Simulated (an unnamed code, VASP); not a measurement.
**B2O3 (glassy B2O3): VASP beside the unnamed code**

Wanted: the spread between two codes on one cell, functional and k mesh. Of the first pair: The structure shown is the start of the unnamed-code relaxation below; VASP solves that cell, so the two are compared at the walk's first step.

Program: the unnamed code. Level of theory: plane waves, with VASP 6.6.1 beside it; PBEsol. Results are calculated unless marked as measured.

### 1. Starting point

The cell holds 130 atoms: 52 B and 78 O. Cell: a = 11.435 Å, b = 11.435 Å, c = 11.435 Å, α = 90.0°, β = 90.0°, γ = 90.0°. As first built, before any earlier steps moved the atoms or strained the cell (in the runner's words): 130 atoms (52 B, 78 O) placed at random at 1.93 g/cm^3, melted at 3000 K for 20 ps at fixed volume with the Buckingham and Coulomb pair potential of Guillot and Sator (Geochim. Cosmochim. Acta 71, 1249 (2007)) with the boron terms of Wang et al. (J. Non-Cryst. Solids 498, 294 (2018)). Quenched from 3000 K to 300 K at 20 K/ps and fixed volume, held 10 ps at zero pressure. The cell carries charge −1.

### 2. The unnamed code: relaxation, PBEsol

The unnamed code runs on its default PAW (the set named soft_2) files.

The two programs are compared at the cell with which this relaxation starts, whose forces are those of its first step.

input.yaml

```yaml
crystal:
  lattice:
    - [11.43473, 0.0, 0.0]
    - [0.0, 11.43473, 0.0]
    - [0.0, 0.0, 11.43473]
  atoms:
    - { symbol: B, position: [0.51544, 0.68886, 0.98579] }
    - { symbol: B, position: [0.41034, 0.2517, 0.61301] }
    - { symbol: B, position: [0.28165, 0.53492, 0.53339] }
    - { symbol: B, position: [0.74954, 0.22301, 0.88427] }
    - { symbol: B, position: [0.14178, 0.21475, 0.2535] }
    - { symbol: B, position: [0.88537, 0.71704, 0.96878] }
    - { symbol: B, position: [0.88503, 0.66552, 0.4051] }
    - { symbol: B, position: [0.73202, 0.32914, 0.34138] }
    - { symbol: B, position: [0.54184, 0.92951, 0.86949] }
    - { symbol: B, position: [0.29569, 0.74581, 0.60966] }
    - { symbol: B, position: [0.83092, 0.42629, 0.83553] }
    - { symbol: B, position: [0.40714, 0.39673, 0.22158] }
    - { symbol: B, position: [0.0582, 0.43319, 0.21278] }
    - { symbol: B, position: [0.69922, 0.41111, 0.13031] }
    - { symbol: B, position: [0.78844, 0.10979, 0.37497] }
    - { symbol: B, position: [0.5581, 0.03926, 0.2416] }
    - { symbol: B, position: [0.0313, 0.33841, 0.89141] }
    - { symbol: B, position: [0.39316, 0.0325, 0.98864] }
    - { symbol: B, position: [0.07758, 0.95237, 0.75313] }
    - { symbol: B, position: [0.18804, 0.83633, 0.32367] }
    - { symbol: B, position: [0.02328, 0.10732, 0.91631] }
    - { symbol: B, position: [0.86926, 0.96308, 0.23849] }
    - { symbol: B, position: [0.57254, 0.82036, 0.16504] }
    - { symbol: B, position: [0.20448, 0.34805, 0.61442] }
    - { symbol: B, position: [0.49538, 0.08373, 0.46259] }
    - { symbol: B, position: [0.67732, 0.08403, 0.058] }
    - { symbol: B, position: [0.15096, 0.03906, 0.3924] }
    - { symbol: B, position: [0.03624, 0.97521, 0.08567] }
    - { symbol: B, position: [0.39206, 0.76666, 0.34181] }
    - { symbol: B, position: [0.25241, 0.66109, 0.98872] }
[... 94 atom lines left out ...]
    - { symbol: O, position: [0.09455, 0.30371, 0.63782] }
    - { symbol: O, position: [0.78522, 0.52795, 0.78917] }
    - { symbol: O, position: [0.95661, 0.93437, 0.16313] }
    - { symbol: O, position: [0.00797, 0.22077, 0.88115] }
    - { symbol: O, position: [0.17035, 0.00143, 0.6955] }
    - { symbol: O, position: [0.78433, 0.90002, 0.62485] }
total_charge: -1
kpoints:
  mp_grid: { grid: [1, 1, 1] }
hamiltonian:
  xc: pbesol
scf:
  occupations: { method: fermi_dirac, width: 0.01 }
  lower_state_search: "off"
output:
  forces: true
magnetization:
  spin_polarized: true
  initial_magnetization: 1
relax:
  f_tol: 0.05
  max_steps: 90
```

The run is started by

```console
> dft run input.yaml --threads 4 --pin off --max-ram 8192MiB --backend cpu --events-out ev --progress --plain --runs-dir out
```

Numbers of over 12 decimals in the logs are rounded to 6 here.

The log of the run:

```text
Engine: dft, x86_64-unknown-linux-gnu
Pseudopotentials: kind: paw
Pseudopotential: B, paw, valence charge 3, recommended cutoff 420 eV (normal), B.paw
Pseudopotential: O, paw, valence charge 6, recommended cutoff 420 eV (normal), O.paw
Functional definition: PBEsol
  exchange = pbesol_x
  correlation = pbesol_c
Crystal: 130 atoms, lattice volume = 1495.126 Å³
Basis set: ecut = 420 eV, 29279 PW (Γ), exchange–correlation on 160×160×160 points (8 copies of the dense FFT grid, shifted against one another)
Bands: 443, of which v1, the nominal top of the filled ones, is band 313 counted from 1 (312 counted from 0)
Symmetry: 1 space group operations
Space group: P1 (ITA 1), of the structure as read, at distance tolerance 1.1e-4 Å
Magnetic group: BNS 1.1 (UNI 1), of the structure as read, at distance tolerance 1.1e-4 Å
k-points: 1
Non-local potential: B, projectors of the file, l = 0: 2, l = 1: 2, l = 2: 1
Non-local potential: O, projectors of the file, l = 0: 2, l = 1: 2, l = 2: 1
PAW form: soft (Blöchl's): semilocal exchange-correlation on the pseudo side does not see the compensation charge
PAW frozen core: B, regenerated for the run's functional, and the local potential with it (the file was generated under x = pbe(κ = 0.804, μ = 0.219515), c = pbe(β = 0.066725))
PAW frozen core: O, regenerated for the run's functional, and the local potential with it (the file was generated under x = pbe(κ = 0.804, μ = 0.219515), c = pbe(β = 0.066725))
PAW one-centre angular grid: B, 110 points (default); XC on 64 Gauss nodes
PAW one-centre angular grid: O, 110 points (default); XC on 64 Gauss nodes
Initial density: superposition of atomic densities (chi_scale 0.1, normalization cell, long waves kept (reshape's long-wave potential 0.09 eV rms))
Starting moments: Σ|m| = 1 μB on 130 of 130 sites
Initial wavefunctions: pseudopotential atomic-orbital guess
Functional: x = pbesol(κ = 0.804, μ = 0.123457), c = pbesol(β = 0.046)
SCF iter   1: F=—  HF=-51833.258661 eV  |F-HF|=—  |Δ(HF+E_count)|=         —  Δρ=5.53e-2 (↑5.44e-2 ↓5.53e-2)  dr2=1.56e2  dr2_m=3.13e-2  M=1.000 μB ∫|m|=1.011 μB  β_m=1.00  ethr=3.10e-3  ⟨swp⟩=6.0  Hψ=3676  notcnv=0  defer=90
preconditioner: auto → Resta (q_TF=auto, 2.359 Å⁻¹)  ε∞=3.1  [insulator: Δε(μ)=0.141 eV  Ē_g=14.478 eV  σ=0.010 eV  W_gap=1.00  n_scr=340 (ndim 8)  ℏωp=20.8 eV  f_vac=0.108  D(μ)=0.17/eV (n_scr^D=0)  ε∞_Penn≈3.1]
spin=Collinear: Resta preconditioning applied to the charge; magnetization (m = ρ↑ − ρ↓) channel mixes plain (no charge-response kernel on spin).
SCF iter   2: F=—  HF=-51797.169977 eV  |F-HF|=—  |Δ(HF+E_count)|=         —  Δρ=2.88e-2 (↑2.87e-2 ↓2.88e-2)  dr2=4.31e1  dr2_m=1.30e-3  M=0.977 μB ∫|m|=1.069 μB  β_m=0.30  ethr=3.10e-3  ⟨swp⟩=3.0  Hψ=1613  notcnv=0  defer=239
Mixer restart at iter 2: flushing history
SCF iter   3: F=—  HF=-51789.108950 eV  |F-HF|=—  |Δ(HF+E_count)|=    8.06e0  Δρ=1.93e-2 (↑1.93e-2 ↓1.93e-2)  dr2=1.76e1  dr2_m=1.18e-2  M=0.687 μB ∫|m|=0.882 μB  β_m=0.30  ethr=3.10e-3  ⟨swp⟩=3.0  Hψ=1240  notcnv=0  defer=244
SCF iter   4: F=—  HF=-51784.734282 eV  |F-HF|=—  |Δ(HF+E_count)|=    4.37e0  Δρ=9.09e-3 (↑9.09e-3 ↓8.79e-3)  dr2=2.97e0  dr2_m=2.98e-3  M=0.999 μB ∫|m|=1.190 μB  β_m=0.30  ethr=2.81e-3  ⟨swp⟩=3.5  Hψ=1313  notcnv=0  defer=242
SCF iter   5: F=—  HF=-51784.244803 eV  |F-HF|=—  |Δ(HF+E_count)|=   4.89e-1  Δρ=3.65e-3 (↑3.65e-3 ↓3.63e-3)  dr2=5.25e-1  dr2_m=1.70e-3  M=0.960 μB ∫|m|=1.087 μB  β_m=0.30  ethr=4.76e-4  ⟨swp⟩=4.5  Hψ=1365  notcnv=0  defer=238
SCF iter   6: F=—  HF=-51784.298607 eV  |F-HF|=—  |Δ(HF+E_count)|=   5.38e-2  Δρ=2.10e-3 (↑2.10e-3 ↓1.34e-3)  dr2=2.37e-1  dr2_m=1.05e-2  M=0.891 μB ∫|m|=1.056 μB  β_m=0.30  ethr=8.40e-5  ⟨swp⟩=2.5  Hψ=1247  notcnv=0  defer=239
SCF iter   7: F=—  HF=-51784.373361 eV  |F-HF|=—  |Δ(HF+E_count)|=   7.48e-2  Δρ=1.43e-3 (↑1.43e-3 ↓9.56e-4)  dr2=1.92e-1  dr2_m=2.30e-3  M=0.999 μB ∫|m|=1.133 μB  β_m=0.30  ethr=3.80e-5  ⟨swp⟩=5.5  Hψ=1095  notcnv=0  defer=239
SCF iter   8: F=—  HF=-51784.401639 eV  |F-HF|=—  |Δ(HF+E_count)|=   2.83e-2  Δρ=7.34e-4 (↑7.34e-4 ↓5.31e-4)  dr2=6.77e-2  dr2_m=4.96e-4  M=0.999 μB ∫|m|=1.142 μB  β_m=0.30  ethr=3.07e-5  ⟨swp⟩=4.0  Hψ=867  notcnv=0  defer=239
Mixer restart at iter 8: flushing history
spin-set hold released at iteration 8 (site moments contracting): the magnetisation degrees of freedom join the quasi-Newton model from the next iteration; the mixer history was flushed
SCF iter   9: F=—  HF=-51784.402721 eV  |F-HF|=—  |Δ(HF+E_count)|=   1.08e-3  Δρ=7.88e-4 (↑7.88e-4 ↓3.81e-4)  dr2=2.09e-2  dr2_m=3.04e-3  M=0.991 μB ∫|m|=1.151 μB  β_m=0.27  ethr=1.08e-5  ⟨swp⟩=3.5  Hψ=872  notcnv=0  defer=239
SCF iter  10: F=—  HF=-51784.405771 eV  |F-HF|=—  |Δ(HF+E_count)|=   3.05e-3  Δρ=4.10e-4 (↑4.10e-4 ↓3.31e-4)  dr2=4.68e-3  dr2_m=9.01e-4  M=0.998 μB ∫|m|=1.157 μB  β_m=0.18  ethr=3.34e-6  ⟨swp⟩=2.5  Hψ=782  notcnv=0  defer=239
[...]
- { symbol: B, position: [0.206825, 0.344019, 0.617024] }
    - { symbol: B, position: [0.499035, 0.084631, 0.461916] }
    - { symbol: B, position: [0.678413, 0.090681, 0.058402] }
    - { symbol: B, position: [0.165992, 0.045762, 0.388671] }
    - { symbol: B, position: [0.030402, 0.969476, 0.090001] }
    - { symbol: B, position: [0.413477, 0.767677, 0.307864] }
    - { symbol: B, position: [0.247267, 0.653798, 0.987577] }
    - { symbol: B, position: [0.075191, 0.647777, 0.291019] }
    - { symbol: B, position: [0.662057, 0.483066, 0.496577] }
    - { symbol: B, position: [0.849814, 0.179850, 0.689564] }
    - { symbol: B, position: [0.735338, 0.775739, 0.298630] }
    - { symbol: B, position: [0.972634, 0.584592, 0.604210] }
    - { symbol: B, position: [0.726027, 0.886072, 0.978300] }
    - { symbol: B, position: [0.345715, 0.594693, 0.183679] }
    - { symbol: B, position: [0.548668, 0.466407, 0.987741] }
    - { symbol: B, position: [0.889855, 0.530488, 0.092211] }
    - { symbol: B, position: [0.524912, 0.856899, 0.491174] }
    - { symbol: B, position: [0.430220, 0.371032, 0.807307] }
    - { symbol: B, position: [0.988751, 0.353893, 0.632496] }
    - { symbol: B, position: [0.229024, 0.438128, 0.895357] }
    - { symbol: B, position: [0.425779, 0.770117, 0.795976] }
    - { symbol: B, position: [0.218615, 0.958232, 0.586864] }
    - { symbol: B, position: [0.994566, 0.742682, 0.765247] }
    - { symbol: B, position: [0.706951, 0.803527, 0.622264] }
    - { symbol: B, position: [0.318853, 0.199061, 0.130565] }
    - { symbol: B, position: [0.744710, 0.587173, 0.688788] }
    - { symbol: B, position: [0.213963, 0.867075, 0.996175] }
    - { symbol: B, position: [0.458572, 0.465511, 0.415447] }
    - { symbol: B, position: [0.799591, 0.00431639, 0.567509] }
    - { symbol: O, position: [0.966547, 0.452749, 0.144126] }
    - { symbol: O, position: [0.498419, 0.013836, 0.947649] }
    - { symbol: O, position: [0.872751, 0.088079, 0.616479] }
    - { symbol: O, position: [0.476297, 0.781926, 0.414372] }
    - { symbol: O, position: [0.204848, 0.184545, 0.161073] }
    - { symbol: O, position: [0.617953, 0.117702, 0.159019] }
    - { symbol: O, position: [0.00178365, 0.636890, 0.707799] }
    - { symbol: O, position: [0.292790, 0.661813, 0.098186] }
    - { symbol: O, position: [0.465973, 0.882455, 0.790370] }
    - { symbol: O, position: [0.754922, 0.031196, 0.459947] }
    - { symbol: O, position: [0.701732, 0.178023, 0.979391] }
    - { symbol: O, position: [0.513530, 0.783896, 0.070110] }
    - { symbol: O, position: [0.367599, 0.133271, 0.043368] }
    - { symbol: O, position: [0.483696, 0.408237, 0.313796] }
    - { symbol: O, position: [0.791578, 0.879697, 0.283813] }
    - { symbol: O, position: [0.295565, 0.266731, 0.598339] }
    - { symbol: O, position: [0.640300, 0.746241, 0.235600] }
    - { symbol: O, position: [0.974116, 0.465332, 0.592037] }
    - { symbol: O, position: [0.926577, 0.630569, 0.037953] }
    - { symbol: O, position: [0.600322, 0.391855, 0.068010] }
    - { symbol: O, position: [0.321611, 0.850756, 0.293699] }
    - { symbol: O, position: [0.732479, 0.343968, 0.220629] }
    - { symbol: O, position: [0.359279, 0.722146, 0.709005] }
    - { symbol: O, position: [0.094203, 0.334773, 0.255566] }
[...]
- { symbol: O, position: [0.851622, 0.077827, 0.281868] }
    - { symbol: O, position: [0.344334, 0.474673, 0.449281] }
    - { symbol: O, position: [0.096404, 0.300041, 0.639960] }
    - { symbol: O, position: [0.788033, 0.530664, 0.786807] }
    - { symbol: O, position: [0.954196, 0.931415, 0.172107] }
    - { symbol: O, position: [0.000526158, 0.216161, 0.885157] }
    - { symbol: O, position: [0.174991, -0.0031792, 0.692845] }
    - { symbol: O, position: [0.782272, 0.899020, 0.621585] }
```

The job ended after 2.6 min (4 threads of AMD EPYC 9R45 (Zen 5), shared host; peak memory 3.4 GiB).

### 3. VASP: single point, PBEsol, start cell, pair 1

The same cell, functional, mesh and smearing now go to VASP, with its own data sets.

Lines of VASP's logs that name or quote its potential files are left out.

INCAR

```
SYSTEM = B2O3
PREC = Accurate
ENCUT = 520
EDIFF = 1E-06
NELM = 200
ISMEAR = -1
SIGMA = 0.01
LREAL = Auto
ALGO = Normal
GGA = PS
NELECT = 625
NBANDS = 416
ISPIN = 2
MAGMOM = 0 -0 -0 0 -0 -0 0 0 0 0 0 0 0 0 0 0 0 0 0 0 0 0 0.08 -0 0 -0 0 -0 0.08 0 0 0 0 0.01 0 0 0 0 -0 0.01 0 0 0 0 0 0 0 0 0 -0 -0 0 0 0 0 0.01 0 0.01 0 0 0 0 0 0.02 0 0 0 0 0.02 0 0 0 0.02 0 -0 0 0 0 0.03 0 0 0 0 0 0 -0 -0 0 -0 -0 0 0 0 0 0 0 0 0 0 0 0 0 0 0 0 -0 -0 0 0 0 0 0 0 0 0 -0 0 0 0 0.04 0 0 0 0 0 -0 0 0 0 0
LORBIT = 11
LWAVE = .FALSE.
LCHARG = .FALSE.
ISIF = 2
LASPH = .TRUE.
GGA_COMPAT = .FALSE.
NCORE = 4
```

POSCAR

```
B2O3
1.0
   11.4347300000      0.0000000000      0.0000000000
    0.0000000000     11.4347300000      0.0000000000
    0.0000000000      0.0000000000     11.4347300000
B O
52 78
Direct
    0.5154384931      0.6888575419      0.9857862844
    0.4103376293      0.2516981162      0.6130096644
    0.2816507255      0.5349229934      0.5333925681
    0.7495410910      0.2230135736      0.8842709885
    0.1417785991      0.2147492770      0.2534996454
    0.8853728947      0.7170436031      0.9687767005
    0.8850318285      0.6655163699      0.4050992022
    0.7320242804      0.3291376360      0.3413810383
    0.5418405157      0.9295103601      0.8694914528
    0.2956869117      0.7458068533      0.6096602193
    0.8309159901      0.4262890335      0.8355335019
    0.4071368541      0.3967299621      0.2215793464
    0.0581998875      0.4331890652      0.2127815873
    0.6992207074      0.4111072146      0.1303135273
    0.7884401293      0.1097883378      0.3749716871
    0.5580980049      0.0392575951      0.2415973092
    0.0312993835      0.3384076406      0.8914071430
    0.3931618849      0.0324974879      0.9886372481
    0.0775794444      0.9523705413      0.7531266589
    0.1880411693      0.8363293230      0.3236718313
    0.0232799550      0.1073221668      0.9163137214
    0.8692640753      0.9630835184      0.2384927322
    0.5725364744      0.8203604283      0.1650410635
    0.2044823096      0.3480536926      0.6144176557
    0.4953768038      0.0837273814      0.4625907214
    0.6773225078      0.0840334665      0.0579987459
    0.1509611508      0.0390564535      0.3924010449
    0.0362404709      0.9752132320      0.0856688352
    0.3920599787      0.7666643637      0.3418095574
    0.2524064845      0.6610912545      0.9887159557
[... 94 atom lines left out ...]
    0.0945540472      0.3037063402      0.6378200447
    0.7852218636      0.5279529993      0.7891659882
    0.9566120057      0.9343727399      0.1631258456
    0.0079669568      0.2207660347      0.8811489209
    0.1703494529      0.0014342271      0.6955039603
    0.7843298443      0.9000212510      0.6248507835
```

KPOINTS

```
Automatic mesh
0
Gamma
1 1 1
0 0 0
```

PAW data sets: B and O (PBE family, release 64).

The run is started by

```console
> mpirun -np 16 vasp_gam
```

The log of the run:

```text
[banner, memory and clock lines left out]
running   16 mpi-ranks, on    1 nodes
[...]
|                                                                             |
|               ----> ADVICE to this user running VASP <----                  |
|                                                                             |
|     You enforced a specific xc type in the INCAR file but a different       |
|     [... a line on the potential file left out ...]
|     I HOPE YOU KNOW WHAT YOU ARE DOING!                                     |
|                                                                             |

 LDA part: xc-table for (Slater+PW92), standard interpolation
 POSCAR, INCAR and KPOINTS ok, starting setup
[...]
entering main loop
       N       E                     dE             d eps       ncg     rms          rms(c)
DAV:   1     0.571408719248E+04    0.57141E+04   -0.37883E+05  1680   0.149E+03
DAV:   2    -0.661408465654E+03   -0.63755E+04   -0.61100E+04  2040   0.385E+02
DAV:   3    -0.115502767806E+04   -0.49362E+03   -0.48857E+03  1952   0.111E+02
DAV:   4    -0.116414199483E+04   -0.91143E+01   -0.90821E+01  1952   0.163E+01
DAV:   5    -0.116430990703E+04   -0.16791E+00   -0.16775E+00  1936   0.210E+00BRMIX: very serious problems
 the old and the new charge density differ
 old charge density:   624.00000 new  625.00000
    0.621E+01
DAV:   6    -0.107675472007E+04    0.87555E+02   -0.30381E+02  1816   0.272E+01    0.234E+01
DAV:   7    -0.107351084021E+04    0.32439E+01   -0.69740E+00  1912   0.428E+00    0.140E+01
DAV:   8    -0.107211774537E+04    0.13931E+01   -0.41160E+00  1896   0.355E+00    0.162E+00
DAV:   9    -0.107216024656E+04   -0.42501E-01   -0.57362E-01  1856   0.112E+00    0.132E+00
[...]
DAV:  18    -0.107219721224E+04   -0.55783E-05   -0.50735E-05  1824   0.151E-02    0.141E-02
DAV:  19    -0.107219721350E+04   -0.12541E-05   -0.16734E-05  1856   0.883E-03    0.530E-03
DAV:  20    -0.107219721438E+04   -0.87999E-06   -0.30146E-06  1496   0.538E-03
   1 F= -.10721972E+04 E0= -.10721952E+04  d E =-.410801E-02  mag=     1.0000
```

From OUTCAR (step 3):

```text
 magnetization (x)
# of ion       s       p       d       tot
------------------------------------------
    1        0.002   0.032   0.000   0.034
    2        0.000   0.002   0.000   0.002
    3        0.000   0.001   0.000   0.001
    4        0.001   0.008   0.000   0.009
    5        0.000   0.000   0.000   0.000
    6        0.000   0.003   0.000   0.003
[...]
128       -0.000   0.000   0.000   0.000
  129       -0.000   0.001   0.000   0.000
  130       -0.000  -0.001   0.000  -0.001
--------------------------------------------------
tot          0.037   0.478   0.000   0.516
```

The run ends at a pressure of -1.13 GPa, with forces up to 0.52 eV/Å.

### 4. Side by side

Known differences besides the potentials themselves: VASP starts from the moments at which the unnamed code ended; the cutoff is 420 eV in the unnamed code and 520 eV in VASP (PREC = Accurate, projectors in real space); the unnamed code makes its cores anew for this functional, VASP keeps those of its PBE data sets. Total energies have different zeros and are not compared.

Forces on 10 of the 130 atoms, those with the largest forces and the largest differences (eV/Å; atoms numbered as in POSCAR):

```csv
atom,"unnamed code x, y, z","VASP x, y, z"
B4,"-0.071, -0.124, 0.164","-0.135, -0.136, 0.228"
B12,"-0.138, 0.119, -0.178","-0.112, 0.048, -0.230"
B13,"0.070, 0.053, -0.001","0.092, -0.032, 0.001"
B20,"0.422, 0.091, -0.071","0.380, 0.064, -0.097"
B25,"-0.036, -0.434, -0.087","-0.036, -0.368, -0.063"
B29,"0.367, -0.010, 0.096","0.432, -0.031, 0.109"
O65,"-0.144, 0.400, 0.304","-0.162, 0.383, 0.305"
O79,"-0.149, -0.343, -0.204","-0.154, -0.343, -0.208"
O81,"-0.046, 0.446, 0.065","-0.046, 0.437, 0.049"
O98,"0.353, -0.152, 0.258","0.357, -0.137, 0.258"
```

The forces differ by 22 meV/Å r.m.s., which is 16.4 % of the r.m.s. force of 0.133 eV/Å (both taken over all components). Moments aren't recorded for both runs of this pair, so they may hold unlike magnetic states. The cell carries a charge of -1 e against a uniform background, so its pressure also hangs on how the neutralising background is counted, and in a defect's cell a gap may be the spacing between its levels.

### 5. The unnamed code: relaxation, PBEsol

This run makes the geometry at which the two programs are then compared.

The structure compared here is the end of the unnamed-code relaxation.

This is the run of step 2 again, met here at its other cell.

(Part 1 of 2 ends here.)

[Lines on the potential files, build, host, timing and source positions are cut from VASP's logs without a mark.]

[Logs are printed without paths, hosts, clocks, repeated set-up lines and the standing remarks that a program may print on its own settings, such as how far it seeks lower states.]

[Hosts, paths, dates, database ids (printed as entryN), source tags and the programs' standing remarks are cut or masked in the printed files.]

[VASP runs that did not converge can be left out without a line of their own.]
